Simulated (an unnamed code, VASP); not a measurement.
## MoP: VASP beside the unnamed code

Aim: how closely do two programs agree when they are given the same cell, functional and k mesh? The cell is taken from a series of runs on this material, whose earlier steps may have relaxed, scaled, displaced or heated it; both programs get it as it stands.

Main program and level: unnamed code; plane waves, with VASP 6.6.1 beside it; PBE with D3(BJ) and PBEsol.

### Step 1. Set-up

Symmetry: P-6m2, No. 187, hexagonal system. The conventional cell has a = 3.207 Å, b = 3.207 Å, c = 3.174 Å, α = 90.00°, β = 90.00°, γ = 120.00°. Nearest to Mo lie 6 P at 2.44 Å. P has 6 Mo at 2.44 Å nearest. Farther neighbours are not listed.

### Step 2. The unnamed code: relaxation of cell and atoms, PBE with D3(BJ)

The unnamed code runs on its PAW soft_1 files.

The relaxed volume is the usual yardstick between codes: in a stiff, nearly cubic crystal its relative difference is about their pressure difference at one cell divided by the bulk modulus.

Contents of input.yaml:

```yaml
crystal:
  lattice:
    - [3.206500882, 0.0, 0.0]
    - [-1.603250441, 2.776911221, 0.0]
    - [0.0, 0.0, 3.1737431056]
  atoms:
    - { symbol: Mo, position: [0.0, 0.0, 0.0] }
    - { symbol: P, position: [0.3333333333, 0.6666666667, 0.5] }
kpoints:
  mp_grid: { grid: [15, 15, 16] }
hamiltonian:
  xc: pbe
  dispersion: d3bj
  pseudopotentials: { kind: paw, paw: { folder: soft_1 } }
scf:
  occupations: { method: methfessel_paxton, width: 0.2 }
output:
  forces: true
  stress: true
  eigenvalues: true
  write_density: true
  write_potential: true
  elf: true
  volumetric_format: npy
relax:
  adjacent_minimum: "off"
  f_tol: 0.001
  max_steps: 60
  cell: { stress_tol: 0.01 }
```

On the command line:

```sh
$ dft run input.yaml --threads 8 --pin off --max-ram 16384MiB --backend cpu --events-out ev --progress --plain --runs-dir out
```

Numbers of over 12 decimals in the logs are rounded to 6 here.

Log:

```text
Engine: dft, aarch64-unknown-linux-gnu
Pseudopotentials: kind: paw
Pseudopotential: Mo, paw, valence charge 14, recommended cutoff 420 eV (normal), soft_1/Mo.paw
Pseudopotential: P, paw, valence charge 5, recommended cutoff 420 eV (normal), soft_1/P.paw
Functional definition: PBE
  parameter kappa = 0.804
  parameter beta = 0.066725
  exchange = pbe_x(kappa = kappa, mu = beta*pi^2/3)
  correlation = pbe_c(beta = beta)
Crystal: 2 atoms, lattice volume = 28.260 Å³
Basis set: ecut = 420 eV, 551 PW (Γ), exchange–correlation on 48×48×48 points (8 copies of the dense FFT grid, shifted against one another)
Bands: 14, of which v1, the nominal top of the filled ones, is band 10 counted from 1 (9 counted from 0)
Symmetry: 12 space group operations
Space group: P-6m2 (ITA 187), of the structure as read, at distance tolerance 3.0e-5 Å
k-points: 243 of 3600 (time reversal used)
Non-local potential: Mo, projectors of the file, l = 0: 3, l = 1: 2, l = 2: 2, l = 3: 1
Non-local potential: P, projectors of the file, l = 0: 2, l = 1: 2, l = 2: 1
PAW form: soft (Blöchl's): semilocal exchange-correlation on the pseudo side does not see the compensation charge
PAW one-centre angular grid: Mo, 590 points (default); XC on 64 Gauss nodes
PAW one-centre angular grid: P, 110 points (default); XC on 64 Gauss nodes
Initial density: superposition of atomic densities (chi_scale 0.1, normalization cell, long waves kept (reshape's long-wave potential 0.00 eV rms))
Initial wavefunctions: pseudopotential atomic-orbital guess
Functional: x = pbe(κ = 0.804, μ = 0.219515), c = pbe(β = 0.066725)
SCF iter   1: F=—  HF=-5715.306736 eV  |F-HF|=—  |Δ(HF+E_count)|=         —  Δρ=9.53e-2  dr2=3.68e0  ethr=3.10e-3  ⟨swp⟩=5.1  Hψ=19445  notcnv=0
preconditioner: auto → none  [metal: Δε(μ)=0.006 eV  Ē_g=9.370 eV  σ=0.200 eV  W_gap=0.03  n_scr=8 (ndim 8)  ℏωp=23.2 eV  f_vac=0.000  D(μ)=0.78/eV (n_scr^D=2)  sad-step TF]
SCF iter   2: F=—  HF=-5714.781547 eV  |F-HF|=—  |Δ(HF+E_count)|=   5.25e-1  S|Δr|=    0.00e0  Δρ=6.46e-2  dr2=1.73e0  ethr=3.10e-3  ⟨swp⟩=2.1  Hψ=6400  notcnv=0  defer=52
SCF iter   3: F=—  HF=-5714.362784 eV  |F-HF|=—  |Δ(HF+E_count)|=   4.19e-1  S|Δr|=    0.00e0  Δρ=3.74e-3  dr2=2.00e-3  ethr=3.10e-3  ⟨swp⟩=3.1  Hψ=6680  notcnv=0  defer=52
SCF iter   4: F=—  HF=-5714.363659 eV  |F-HF|=—  |Δ(HF+E_count)|=   8.76e-4  S|Δr|=    0.00e0  Δρ=1.02e-3  dr2=2.24e-4  ethr=1.05e-5  ⟨swp⟩=2.6  Hψ=7460  notcnv=0  defer=48
SCF iter   5: F=—  HF=-5714.363662 eV  |F-HF|=—  |Δ(HF+E_count)|=   3.06e-6  S|Δr|=    0.00e0  Δρ=2.03e-4  dr2=7.79e-6  ethr=1.18e-6  ⟨swp⟩=2.9  Hψ=5885  notcnv=0  defer=48
SCF iter   6: F=—  HF=-5714.363665 eV  |F-HF|=—  |Δ(HF+E_count)|=   2.41e-6  S|Δr|=    0.00e0  Δρ=3.32e-5  dr2=1.15e-7  ethr=4.10e-8  ⟨swp⟩=2.1  Hψ=4860  notcnv=0  defer=48
SCF iter   7: F=-5714.363665 eV  HF=-5714.363665 eV  |F-HF|=1.35e-10  |Δ(HF+E_count)|=   1.46e-7  S|Δr|=    0.00e0  Δρ=4.78e-6  dr2=3.73e-9  ethr=5.26e-10  ⟨swp⟩=9.9  Hψ=22640  notcnv=0
SCF 1 converged in 7 iterations: F = -5714.363665 eV  dr2 = 3.73e-9
  greatest PAW one-centre occupation: 0.999 electrons in one spin orbital (limit 2), on the Mo atom at site 0 (counted from 0), in its partial waves of l = 0
relax step   1: F+E_penalty+E_count = -5714.36366494 eV  Δ(F+E_penalty+E_count) = +0.000e0 eV  max|allowed force component| = 0.000e0 eV/Å  Δτ_max = 0.0000 Å  P = -0.944 GPa  Ω = 28.260 Å³  (7 SCF iters, dr2 threshold 1.00e-7 eV, accepted)
[...]
relax step   2: F+E_penalty+E_count = -5714.36382871 eV  Δ(F+E_penalty+E_count) = -1.638e-4 eV  max|allowed force component| = 1.850e-17 eV/Å  Δτ_max = 0.0000 Å  P = +0.328 GPa  Ω = 28.077 Å³  energy of the carried Pulay correction = +3.256e-5 eV  (4 SCF iters, dr2 threshold 2.00e-7 eV, accepted)
[...]
relax step   3: F+E_penalty+E_count = -5714.36414231 eV  Δ(F+E_penalty+E_count) = -3.136e-4 eV  max|allowed force component| = 0.000e0 eV/Å  Δτ_max = 0.0000 Å  P = -0.056 GPa  Ω = 28.140 Å³  energy of the carried Pulay correction = +2.206e-5 eV  (4 SCF iters, dr2 threshold 2.00e-7 eV, accepted)
[...]
relax step   4: F+E_penalty+E_count = -5714.36414497 eV  Δ(F+E_penalty+E_count) = -2.662e-6 eV  max|allowed force component| = 0.000e0 eV/Å  Δτ_max = 0.0000 Å  P = -0.011 GPa  Ω = 28.136 Å³  energy of the carried Pulay correction = +2.304e-5 eV  (2 SCF iters, dr2 threshold 2.55e-8 eV, accepted)
[...]
relax step   5: F+E_penalty+E_count = -5714.36414527 eV  Δ(F+E_penalty+E_count) = -3.016e-7 eV  max|allowed force component| = 0.000e0 eV/Å  Δτ_max = 0.0000 Å  P = -0.000 GPa  Ω = 28.135 Å³  energy of the carried Pulay correction = +2.328e-5 eV  (3 SCF iters, dr2 threshold 7.55e-10 eV, accepted)
[...]
relax step   6: F+E_penalty+E_count = -5714.36412311 eV  Δ(F+E_penalty+E_count) = +2.216e-5 eV  max|allowed force component| = 1.850e-17 eV/Å  Δτ_max = 0.0000 Å  P = +0.000 GPa  Ω = 28.135 Å³  stress off target by 6.00e-4 GPa  SCF on the basis re-selected at this cell (its energy is not comparable with the rows above)  (5 SCF iters)
basis re-selected at this cell: Δ(F+E_penalty+E_count) = +2.216e-5 eV, ΔP = +0.000 GPa vs the last step (what re-selecting the basis moved, of the pressure what is left beyond the Pulay correction that the steps carried, after the strain that the cell walked since its last selection, with what the two solves' SCF thresholds leave and, on support functions, any second-order correction that the steps lacked; it is no m [...]
SCF converged after 5 iterations
Stability not checked: this state was not tested for a lower state beside it, because cold or Methfessel-Paxton smearing, or corrected tetrahedra, fill the levels in a way that the test cannot read (fill_not_monotonic; see scf.lower_state_search)
Free energy (F): -5714.364123 eV
Harris-Foulkes:  -5714.364123 eV  (|F-HF|=2.73e-12)
Internal energy: -5714.363593 eV  (E = F + TS)
E sigma→0 (E₀):  -5714.363991 eV
Entropy (-TS):   -0.000530 eV (-0.265 meV/atom)
Fermi energy:    17.646070 eV
--- Per-component energies (eV) ---
  E_band       = -55.786399
  E_kinetic    = 497.769560
  E_local      = -993.458627  (includes V_loc(G=0)·N_el)
  E_nonlocal   = 180.968974
  E_hartree    = 355.623037
  E_xc         = -251.871624
  E_vxc        = -284.494680  (∫ρ·V_xc dr)
  E_paw        = -3770.448266  (= ΣΔE_a)
  E_vpaw       = -167.817747  (= ΣTr[D̂ρ^β])
  E_aug_tail   = 0.000050  (compensation charges beyond the density's cutoff)
  E_ewald      = -1731.662120
  E_disp       = -1.284577  (pairwise vdW)
  E_smearing   = -0.000530  (= −TS)
  E_closure    = -0.000000  (closes the sum)
  Σ components = -5714.364123   (vs F -5714.364123, Δ=0.00e0)
--- Forces (eV/Å), atoms counted from 1 ---
  atom   1  Mo    -0.00000000    -0.00000000     0.00000000
  atom   2  P      0.00000000    -0.00000000     0.00000000
  max |Σ_I F_I| component: 1.48e-16 eV/Å
--- Stress (GPa, compression-positive) ---
       -0.000238       0.000000       0.000000
        0.000000      -0.000238       0.000000
        0.000000       0.000000       0.000600
  P = ⅓ Tr σ = 0.0000 GPa (0.000 kbar)
--- Band table (eV; the first three rows and the last of 243) ---
  k-point 0: bands = [... 6 lower, 14.2987, 14.2987, 16.9404, 17.9382, 17.9382, 21.8855, 21.8855, 23.2906]
  k-point 1: bands = [... 6 lower, 14.3292, 14.3292, 16.9043, 17.7651, 17.7651, 22.0302, 22.0302, 23.3428]
  k-point 2: bands = [... 6 lower, 14.4176, 14.4176, 16.8767, 17.3494, 17.3494, 22.2834, 22.2834, 23.4916]
  k-point 242: bands = [... 6 lower, 11.8816, 14.3928, 16.2940, 19.2545, 21.1079, 21.9980, 22.0139, 22.7272]
--- Relaxed structure (5 steps of the walk, 5 accepted, 1 SCFs on fresh bases) ---
  F+E_penalty+E_count = -5714.36412311 eV   max|allowed force component| = 1.850e-17 eV/Å   (the final SCF, on the basis selected at the relaxed cell)
  cell:  # Å, volume = 28.1347 Å³
    - [3.198796, 0, 0.0]
    - [-1.599398, 2.770238, 0.0]
    - [0.0, 0.0, 3.174966]
  atoms:
    - { symbol: Mo, position: [0, -3.700743415524894e-17, 0.0] }
    - { symbol: P, position: [0.333333, 0.666667, 0.5] }
```

Elapsed: 6.7 s, on 8 threads of Arm Neoverse V2, shared host; peak memory 0.49 GiB.

The column dr2 measures how far the density is from self-consistency, as an energy; F and HF (Harris–Foulkes) agree once it is small.

### Step 3. VASP: relaxation of cell and atoms, PBE with D3(BJ)

The same cell, functional, mesh and smearing now go to VASP, with its own data sets.

Lines of VASP's logs that name or quote its potential files are left out.

Contents of INCAR:

```
SYSTEM = MoP
PREC = Accurate
ENCUT = 500
EDIFF = 1E-07
NELM = 120
ISMEAR = 1
SIGMA = 0.2
LREAL = .FALSE.
ALGO = Normal
GGA = PE
IVDW = 12
NBANDS = 15
LASPH = .TRUE.
LORBIT = 11
LWAVE = .FALSE.
LCHARG = .FALSE.
ISIF = 3
IBRION = 2
NSW = 80
EDIFFG = -0.005
GGA_COMPAT = .FALSE.
NELMIN = 4
KPAR = 2
```

Contents of POSCAR:

```
MoP
1.0
    3.2065010000      0.0000000000      0.0000000000
   -1.6032500000      2.7769110000      0.0000000000
    0.0000000000      0.0000000000      3.1737430000
Mo P
1 1
Direct
    0.0000000000      0.0000000000      0.0000000000
    0.3333332294      0.6666666667      0.5000001575
```

Contents of KPOINTS:

```
Automatic mesh
0
Gamma
15 15 16
0 0 0
```

PAW data sets: Mo_sv and P (PBE family, release 64).

On the command line:

```sh
$ mpirun -np 2 vasp_std
```

Log:

```text
[banner, memory and clock lines left out]
running    2 mpi-ranks, on    1 nodes
 distrk:  each k-point on    1 cores,    2 groups
 distr:  one band on    1 cores,    1 groups

 POSCAR found type information on POSCAR MoP
 POSCAR found :  2 types and       2 ions
 LDA part: xc-table for (Slater+PW92), standard interpolation
 POSCAR, INCAR and KPOINTS ok, starting setup
 FFT: planning ... GRIDC
 FFT: planning ... GRID_SOFT
 FFT: planning ... GRID
 WAVECAR not read
 entering main loop
       N       E                     dE             d eps       ncg     rms          rms(c)
DAV:   1     0.117690503921E+03    0.11769E+03   -0.97704E+03  7314   0.117E+03
DAV:   2    -0.162295042476E+02   -0.13392E+03   -0.13076E+03  9012   0.324E+02
DAV:   3    -0.186362613097E+02   -0.24068E+01   -0.23854E+01  8844   0.421E+01
DAV:   4    -0.186473719822E+02   -0.11111E-01   -0.11108E-01  8935   0.326E+00
DAV:   5    -0.186474662047E+02   -0.94222E-04   -0.94222E-04  8907   0.283E-01    0.225E+01
DAV:   6    -0.176967316884E+02    0.95073E+00   -0.40425E+00  8004   0.171E+01    0.546E+00
DAV:   7    -0.176619902495E+02    0.34741E-01   -0.19009E-01  7479   0.379E+00    0.410E+00
DAV:   8    -0.176518590832E+02    0.10131E-01   -0.27601E-02  9278   0.137E+00    0.305E-01
DAV:   9    -0.176518193462E+02    0.39737E-04   -0.58185E-04  8074   0.226E-01    0.184E-01
DAV:  10    -0.176518543078E+02   -0.34962E-04   -0.20585E-04  8949   0.139E-01    0.266E-02
DAV:  11    -0.176518540029E+02    0.30494E-06   -0.15717E-05  8186   0.383E-02    0.176E-02
DAV:  12    -0.176518537138E+02    0.28907E-06   -0.88796E-07  8977   0.756E-03    0.150E-03
DAV:  13    -0.176518535466E+02    0.16718E-06   -0.36351E-08  4366   0.183E-03    0.945E-04
DAV:  14    -0.176518535432E+02    0.34511E-08   -0.50532E-09  3932   0.628E-04
   1 F= -.18930296E+02 E0= -.18930128E+02  d E =-.189303E+02
[...]
2 F= -.18929719E+02 E0= -.18929547E+02  d E =0.576866E-03
[...]
3 F= -.18930616E+02 E0= -.18930446E+02  d E =-.319730E-03
[...]
4 F= -.18930671E+02 E0= -.18930497E+02  d E =-.546609E-04
 trial-energy change:   -0.000055  1 .order   -0.000055   -0.000133    0.000024
 step:   0.7417(harm=  0.7417)  dis= 0.00000  next Energy=   -18.930672 (dE=-0.563E-04)
 bond charge predicted
       N       E                     dE             d eps       ncg     rms          rms(c)
DAV:   1    -0.176470262850E+02   -0.92932E-05   -0.42689E-04  7367   0.201E-01    0.184E-02
DAV:   2    -0.176470181566E+02    0.81284E-05   -0.12028E-05  8585   0.289E-02    0.849E-03
DAV:   3    -0.176470163618E+02    0.17948E-05   -0.50198E-06  8809   0.184E-02    0.203E-03
DAV:   4    -0.176470163697E+02   -0.78817E-08   -0.10640E-07  5805   0.268E-03
   5 F= -.18930673E+02 E0= -.18930499E+02  d E =-.564260E-04
 curvature:  -0.41 expect dE=-0.108E-06 dE for cont linesearch -0.100E-08
 trial: gam=-0.01529 g(F)=  0.136E-41 g(S)=  0.265E-06 ort = 0.641E-06 (trialstep = 0.848E+00)
 search vector abs. value=  0.285E-06
 reached required accuracy - stopping structural energy minimisation
```

Hardware: 2 MPI ranks of Intel Xeon Platinum 8559C (Emerald Rapids), shared host.

OUTCAR, selected parts (step 3):

```text
ion  position               nearest neighbor table
   1  0.000  0.000  0.000-   2 2.44   2 2.44   2 2.44   2 2.44   2 2.44   2 2.44
   2  0.333  0.667  0.500-   1 2.44   1 2.44   1 2.44   1 2.44   1 2.44   1 2.44

  LATTYP: Found a hexagonal cell.
 ALAT       =     3.2065010000
 C/A-ratio  =     0.9897838797

 Subroutine GETGRP returns: Found 12 space group operations
 (whereof 12 operations were pure point group operations)

The static configuration has the point symmetry D_3h.

 Found    243 irreducible k-points:

   k-points           NKPTS =    243   k-points in BZ     NKDIM =    243   number of bands    NBANDS=     15

   dimension x,y,z NGX =    24 NGY =   24 NGZ =   24
   dimension x,y,z NGXF=    48 NGYF=   48 NGZF=   48

   ENCUT  =  500.0 eV  36.75 Ry    6.06 a.u.   5.85  5.85  5.79*2*pi/ulx,y,z

   NELECT =      19.0000    total number of electrons

 k-points in reciprocal lattice and weights: Automatic mesh
   0.00000000  0.00000000  0.00000000       0.000
   0.06666667 -0.00000000  0.00000000       0.002
   0.13333333  0.00000000  0.00000000       0.002
   0.20000000 -0.00000000  0.00000000       0.002
   0.26666667  0.00000000  0.00000000       0.002
   0.33333333  0.00000000  0.00000000       0.002
   0.40000000  0.00000000  0.00000000       0.002
   0.46666667 -0.00000000  0.00000000       0.002
   0.06666667  0.06666667  0.00000000       0.002
[...]
0.33333333  0.26666667  0.50000000       0.003
   0.33333333  0.33333333  0.50000000       0.001

 Edisp (eV)   -1.28365

 average (electrostatic) potential at core
       1 -69.6258       2 -77.0451

 E-fermi :  12.2180

 k-point     1 :       0.0000    0.0000    0.0000
  band No.  band energies     occupation
    ...
      5      -1.8348      2.00000
      6       7.9266      2.00000
      7       8.8694      2.00000
      8       8.8694      2.00000
      9      11.5106      2.00001
     10      12.5120     -0.05796
     11      12.5120     -0.05796
     12      16.4543      0.00000
     13      16.4543      0.00000
     14      17.8694      0.00000
    ...

 k-point     2 :       0.0667   -0.0000    0.0000
  band No.  band energies     occupation
    ...
      5      -1.7505      2.00000
      6       7.8965      2.00000
      7       8.7799      2.00000
      8       8.9428      2.00000
      9      11.0020      2.00000
     10      12.4768     -0.06958
     11      13.0849     -0.00000
     12      16.0828     -0.00000
     13      16.2828      0.00000
     14      18.1714      0.00000
    ...

 k-point     3 :       0.1333    0.0000    0.0000
  band No.  band energies     occupation
    ...
      5      -1.5036      2.00000
      6       7.6696      2.00000
      7       8.6944      2.00000
      8       9.1559      2.00000
      9      10.2712      2.00000
     10      12.3795      0.01622
     11      13.9958     -0.00000
     12      15.2750     -0.00000
     13      15.8690     -0.00000
     14      18.8688      0.00000
    ...

 Edisp (eV)   -1.28366

  Total       0.00178     0.00178     0.00216     0.00000     0.00000     0.00000
  in kB       0.10113     0.10113     0.12306     0.00000     0.00000     0.00000
  external pressure =        0.11 kB  Pullay stress =        0.00 kB

  energy-cutoff  :      500.00
  volume of cell :       28.15
      direct lattice vectors                 reciprocal lattice vectors
     3.199402685 -0.000000001 -0.000000000     0.312558342  0.180455608  0.000000000
    -1.599700845  2.770763682 -0.000000000     0.000000000  0.360911328  0.000000000
     0.000000000 -0.000000000  3.175209672     0.000000000  0.000000000  0.314939832

 POSITION                                       TOTAL-FORCE (eV/Angst)
 -----------------------------------------------------------------------------------
      0.00000      0.00000      0.00000         0.000000     -0.000000      0.000000
     -0.00000      1.84718      1.58761        -0.000000      0.000000      0.000000
 -----------------------------------------------------------------------------------
    total drift:                                0.000034     -0.000005      0.000001

  FREE ENERGIE OF THE ION-ELECTRON SYSTEM (eV)
  ---------------------------------------------------
  free  energy   TOTEN  =       -18.9306725209 eV

  energy  without entropy=      -18.9301529607  energy(sigma->0) =      -18.93049933

 reached required accuracy - stopping structural energy minimisation

 total charge
# of ion       s       p       d       tot
------------------------------------------
    1        2.278   6.202   4.158  12.637
    2        1.014   1.525   0.000   2.540
--------------------------------------------------
tot          3.292   7.727   4.158  15.177

[... 3 further parts left out ...]
```

### Step 4. Side by side

Known differences besides the potentials themselves: the cutoff is 420 eV in the unnamed code and 500 eV in VASP; the unnamed code adds a Pulay correction to the stress that steers its cell, VASP none. Total energies have different zeros and are not compared.

Compared:

```tsv
quantity	unnamed code	VASP	difference
volume (Å³)	28.13	28.15	-0.05 %
edge a after relaxation, in the typed setting (Å)	3.199	3.199	-0.02 %
edge c after relaxation, in the typed setting (Å)	3.175	3.175	-0.01 %
```

(Part 1 of 2 ends here.)

[Lines on the potential files, build, host, timing and source positions are cut from VASP's logs without a mark.]

[Logs are printed without paths, hosts, clocks, repeated set-up lines and the standing remarks that a program may print on its own settings, such as how far it seeks lower states.]

[Hosts, paths, dates, database ids (printed as entryN), source tags and the programs' standing remarks are cut or masked in the printed files.]

[VASP runs that did not converge can be left out without a line of their own.]
